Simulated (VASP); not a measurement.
# GeBr2 (P4_2/mnm) in VASP: a series of runs

Runs on GeBr2. Level: PBEsol+D3(BJ). Tasks: single point.

Program: VASP 6.6.1. These are calculated values, not measurements. Logs are shortened: lines on timing, memory, paths and dates and some standing lists are left out, and cuts for length are marked.

### Step 1. The cell of the first run

Symmetry: P4_2/mnm, No. 136, tetragonal system. The conventional cell has a = 6.686 Å, b = 6.686 Å, c = 4.093 Å, α = 90.00°, β = 90.00°, γ = 90.00°. Ge (site symmetry mmm) has 6 Br at 2.80 to 2.81 Å within 3.7 Å. Within 4.1 Å of Br (site symmetry m2m) lie 3 Ge at 2.80 to 2.81 Å and 11 Br at 3.83 to 4.09 Å.

### Step 2. Single point, PBEsol+D3(BJ)

INCAR

```
SYSTEM = GeBr2
ALGO = Normal
EDIFF = 1E-7
ENCUT = 520
GGA = PS
ISIF = 2
ISMEAR = -1
IVDW = 12
LASPH = .True.
LCHARG = .False.
LREAL = .False.
LWAVE = .False.
NBANDS = 37
NELM = 80
PREC = Accurate
SIGMA = 0.02
```

KPOINTS

```
k-points
0
Gamma
  4 4 6
  0 0 0
```

POSCAR

```
GeBr2
1.0
    6.6857388000      0.0000000000      0.0000000000
    0.0000000000      6.6857388000      0.0000000000
    0.0000000000      0.0000000000      4.0929186000
Ge Br
2 4
Direct
    0.0000000000      0.0000000000      0.0000000000
    0.5000000000      0.5000000000      0.5000000000
    0.2976057000      0.2976057000      0.0000000000
    0.7023943000      0.7023943000      0.0000000000
    0.2023943000      0.7976057000      0.5000000000
    0.7976057000      0.2023943000      0.5000000000
```

Potentials or basis: VASP PAW PBE potentials, release 64 (Ge_d, Br).

Run with:

```
> cat potpaw_PBE.64/Ge_d/POTCAR potpaw_PBE.64/Br/POTCAR > POTCAR
> mpirun -np 1 vasp_std > vasp.out
```

OUTCAR:

```text
SYSTEM = GeBr2
   EDIFF = 1E-7
   ENCUT = 520
   GGA = PS
   ISIF = 2
   ISMEAR = -1
   IVDW = 12
   LASPH = .True.
   LREAL = .False.
   NELM = 80
   PREC = Accurate
 IVDW          = 12

 ion  position               nearest neighbor table
   1  0.000  0.000  0.000-   5 2.80   6 2.80   5 2.80   6 2.80   3 2.81   4 2.81
   2  0.500  0.500  0.500-   3 2.80   4 2.80   3 2.80   4 2.80   5 2.81   6 2.81
   3  0.298  0.298  0.000-   2 2.80   2 2.80   1 2.81
   4  0.702  0.702  0.000-   2 2.80   2 2.80   1 2.81
   5  0.202  0.798  0.500-   1 2.80   1 2.80   2 2.81
   6  0.798  0.202  0.500-   1 2.80   1 2.80   2 2.81

  LATTYP: Found a simple tetragonal cell.
 ALAT       =     6.6857388000
 C/A-ratio  =     0.6121864348

  Lattice vectors:

 A1 = (   6.6857388000,   0.0000000000,   0.0000000000)
 A2 = (   0.0000000000,   6.6857388000,   0.0000000000)
 A3 = (   0.0000000000,   0.0000000000,   4.0929186000)

Analysis of symmetry for initial positions (statically):
=====================================================================
 Subroutine PRICEL returns:
 Original cell was already a primitive cell.

 Routine SETGRP: Setting up the symmetry group for a
 simple tetragonal supercell.

 Subroutine GETGRP returns: Found 16 space group operations
 (whereof  8 operations were pure point group operations)
 out of a pool of 16 trial point group operations.

The static configuration has the point symmetry D_2h.
 The point group associated with its full space group is D_4h.

Analysis of symmetry for dynamics (positions and initial velocities):
=====================================================================
 Subroutine PRICEL returns:
 Original cell was already a primitive cell.

 Routine SETGRP: Setting up the symmetry group for a
 simple tetragonal supercell.

 Subroutine GETGRP returns: Found 16 space group operations
 (whereof  8 operations were pure point group operations)
 out of a pool of 16 trial point group operations.

The dynamic configuration has the point symmetry D_2h.
 The point group associated with its full space group is D_4h.

 Subroutine INISYM returns: Found 16 space group operations
 (whereof  8 operations are pure point group operations),
 and found     1 'primitive' translations
[... 98 lines left out ...]
   LSORBIT =      F    spin-orbit coupling
   LASPH  =      T    aspherical Exc in radial PAW
   ENCUT  =  520.0 eV  38.22 Ry    6.18 a.u.  12.43 12.43  7.61*2*pi/ulx,y,z
   NELM   =     80;   NELMIN=  2; NELMDL= -5     # of ELM steps
   EDIFF  = 0.1E-06   stopping-criterion for ELM
   LREAL  =      F    real-space projection
   EDIFFG = 0.1E-05   stopping-criterion for IOM
   NSW    =      0    number of steps for IOM
   IBRION =     -1    ionic relax: 0-MD 1-quasi-New 2-CG
   NFREE  =      0    steps in history (QN), initial steepest desc. (CG)
   ISIF   =      2    stress and relaxation
   ISYM   =      2    0-nonsym 1-usesym 2-fastsym
   POTIM  = 0.5000    time-step for ionic-motion
   TEBEG  =    0.0;   TEEND  =   0.0 temperature during run
   PSTRESS=    0.0 pullay stress
   NELECT =      56.0000    total number of electrons
   NUPDOWN=      -1.0000    fix difference up-down
   EMIN   =  10.00;   EMAX   =-10.00  energy-range for DOS
   EFERMI =   0.00;   METHOD = LEGACY
   ISMEAR =    -1;   SIGMA  =   0.02  broadening in eV -4-tet -1-fermi 0-gaus
   EFERMI_NEDOS =   21; number of points for ismear=-14 and -15
   IALGO  =     38    algorithm
   IMIX   =      4    mixing-type and parameters
     AMIX     =   0.40;   BMIX     =  1.00
     AMIX_MAG =   1.60;   BMIX_MAG =  1.00
  volume/ion in A,a.u.               =      30.49       205.77
  Fermi-wavevector in a.u.,A,eV,Ry     =   1.103300  2.084934 16.561969  1.217270
  Thomas-Fermi vector in A             =   2.239756
   LORBIT       =      0    0 simple, 1 ext, 2 COOP (PROOUT), +10 PAW based schemes
   GGA     = PS    functional components
   LHFCALC =     F    Hartree Fock is set to
   AEXX    =    0.0000 exact exchange contribution
   IVDW    =    12    specifies the selected vdW correction
   LEPSILON=     F    determine dielectric tensor
   LRPA    =     F    only Hartree local field effects (RPA)
 non-spin polarized calculation
  energy-cutoff  :      520.00
  volume of cell :      182.95
 maximum number of plane-waves:      4952
 NGX is ok and might be reduce to    50
   NGX = 25   NGY = 25   NGZ = 15

 number of electron      55.9999951 magnetization

 Free energy of the ion-electron system (eV)
  ---------------------------------------------------
  ext. energy  EPLUGINS =         0.00000000
  ---------------------------------------------------
  free energy    TOTEN  =       -20.38217236 eV

  energy without entropy =      -20.38217236  energy(sigma->0) =      -20.38217236

 E-fermi :   1.6983     XC(G=0):  -8.5560

 val. band max:        1.2287211127   @ k =   0.0000   0.0000   0.1667
 cond. band min:       2.5448622838   @ k =   0.5000   0.0000   0.5000
 fundamental gap:      1.3161411711
 Fermi energy:         1.6982564231

 k-point     1 :       0.0000    0.0000    0.0000
  band No.  band energies     occupation
      1     -23.3941      2.00000
      2     -23.3914      2.00000
      3     -23.3852      2.00000
      4     -23.3852      2.00000
      5     -23.3842      2.00000
      6     -23.3839      2.00000
[... 949 lines left out ...]
     36       8.0914      0.00000
     37       8.3116      0.00000

------------------------ aborting loop because EDIFF is reached ----------------------------------------

 Edisp (eV)   -1.20181

 E8    (eV) :    -0.7600

  FORCE on cell =-STRESS in cart. coord.  units (eV):
  Direction    XX          YY          ZZ          XY          YZ          ZX
  --------------------------------------------------------------------------------------
  -------------------------------------------------------------------------------------
  Total      -2.50014    -2.50014    -2.50978     0.00000     0.00000     0.00000
  in kB     -21.89486   -21.89486   -21.97934     0.00000     0.00000     0.00000
  external pressure =      -21.92 kB  Pullay stress =        0.00 kB

 VOLUME and BASIS-vectors are now :
 -----------------------------------------------------------------------------
  energy-cutoff  :      520.00
  volume of cell :      182.95
      direct lattice vectors                 reciprocal lattice vectors
     6.685738800  0.000000000  0.000000000     0.149572101  0.000000000  0.000000000
     0.000000000  6.685738800  0.000000000     0.000000000  0.149572101  0.000000000
     0.000000000  0.000000000  4.092918600     0.000000000  0.000000000  0.244324429

 POSITION                                       TOTAL-FORCE (eV/Angst)
 -----------------------------------------------------------------------------------
      0.00000      0.00000      0.00000        -0.000000      0.000000     -0.000000
      3.34287      3.34287      2.04646        -0.000000      0.000000     -0.000000
      1.98971      1.98971      0.00000         0.025095      0.025095      0.000000
      4.69602      4.69602      0.00000        -0.025095     -0.025095     -0.000000
      1.35316      5.33258      2.04646        -0.025095      0.025095     -0.000000
      5.33258      1.35316      2.04646         0.025095     -0.025095     -0.000000
 -----------------------------------------------------------------------------------
    total drift:                                0.000000     -0.000000      0.000000

  FREE ENERGIE OF THE ION-ELECTRON SYSTEM (eV)
  ---------------------------------------------------
  free  energy   TOTEN  =       -21.5839867728 eV

  energy  without entropy=      -21.5839867728  energy(sigma->0) =      -21.58398677
```

OSZICAR:

```text
N       E                     dE             d eps       ncg     rms          rms(c)
DAV:   1     0.569579355337E+03    0.56958E+03   -0.25280E+04  2283   0.244E+03
DAV:   2     0.786645708490E+02   -0.49091E+03   -0.47094E+03  1920   0.718E+02
DAV:   3    -0.153223497596E+02   -0.93987E+02   -0.92044E+02  2100   0.176E+02
DAV:   4    -0.207673090900E+02   -0.54450E+01   -0.54149E+01  2137   0.521E+01
DAV:   5    -0.208919110697E+02   -0.12460E+00   -0.12454E+00  2102   0.787E+00    0.709E+00
DAV:   6    -0.204150872528E+02    0.47682E+00   -0.67029E-01  2452   0.579E+00    0.400E+00
DAV:   7    -0.203833063664E+02    0.31781E-01   -0.28971E-01  2301   0.239E+00    0.134E+00
DAV:   8    -0.203826946064E+02    0.61176E-03   -0.50359E-02  2276   0.178E+00    0.196E-01
DAV:   9    -0.203819632596E+02    0.73135E-03   -0.29913E-03  2498   0.555E-01    0.768E-02
DAV:  10    -0.203821316323E+02   -0.16837E-03   -0.44114E-04  2142   0.123E-01    0.448E-02
DAV:  11    -0.203821710247E+02   -0.39392E-04   -0.49115E-05  2054   0.537E-02    0.691E-03
DAV:  12    -0.203821712653E+02   -0.24067E-06   -0.57612E-06  2197   0.149E-02    0.318E-03
DAV:  13    -0.203821723157E+02   -0.10504E-05   -0.23009E-06  1969   0.118E-02    0.933E-04
DAV:  14    -0.203821723613E+02   -0.45588E-07   -0.17819E-07  1588   0.365E-03
   1 F= -.21583987E+02 E0= -.21583987E+02  d E =-.129941E-11
```

Run time: 3.5 min. Hardware: 1 thread of Intel Xeon 8259CL, shared host; peak memory 0.35 GiB.

Results:

- Free energy: -21.5840 eV
- Pressure: -2.2 GPa
- Largest force: 0.035 eV/Å
- Band gap on the k mesh: 1.32 eV (least direct gap 1.84 eV)
- Dispersion energy per atom: -0.200 eV

Forces in eV/Å, atoms in the order of the input:
```
Ge   0.000  0.000  0.000
Ge   0.000  0.000  0.000
Br   0.025  0.025  0.000
Br  -0.025 -0.025  0.000
Br  -0.025  0.025  0.000
Br   0.025 -0.025  0.000
```

Caveat: the PAW data sets were made with another functional, which shifts forces and pressure a little. A k mesh can miss the band edges.

(Part 1 of 2 ends here.)
